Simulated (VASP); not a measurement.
A run of VASP 6.6.1:

INCAR

```
SYSTEM = YHSe
PREC = Accurate
ENCUT = 600
EDIFF = 1E-7
ISMEAR = 0
SIGMA = 0.02
LREAL = .False.
LASPH = .True.
NELM = 100
ALGO = Fast
ISIF = 3
LWAVE = .False.
LCHARG = .False.
GGA = PE
IBRION = 2
NSW = 100
EDIFFG = -0.005
```

The input KPOINTS:

```
Automatic mesh
0
Gamma
  9 9 8
  0 0 0
```

POSCAR

```
YHSe
1.0
    3.8409313358      0.0000000000      0.0000000000
   -1.9204656679      3.3263441110      0.0000000000
    0.0000000000      0.0000000000      3.9155495600
Y H Se
1 1 1
Direct
    0.0000000000      0.0000000000      0.0000000000
    0.3333333300      0.6666666700      0.0000000000
    0.6666666700      0.3333333300      0.5000000000
```

Potentials or basis: VASP PAW PBE potentials, release 64 (Y_sv, H, Se).

Launch:

```sh
$ cat potpaw_PBE.64/Y_sv/POTCAR potpaw_PBE.64/H/POTCAR potpaw_PBE.64/Se/POTCAR > POTCAR
$ mpirun -np 1 vasp_std > vasp.out
```

Hardware: 1 thread of Intel(R) Xeon(R) Platinum 8488C (Sapphire Rapids), with other jobs on the host.

Question: Estimate the wall time of this run.

Answer: It took 2.6 min on 1 thread of Intel(R) Xeon(R) Platinum 8488C (Sapphire Rapids) (shared host), peak memory 0.24 GiB. Counts: scf iterations 53, k points 60, ion steps 3.
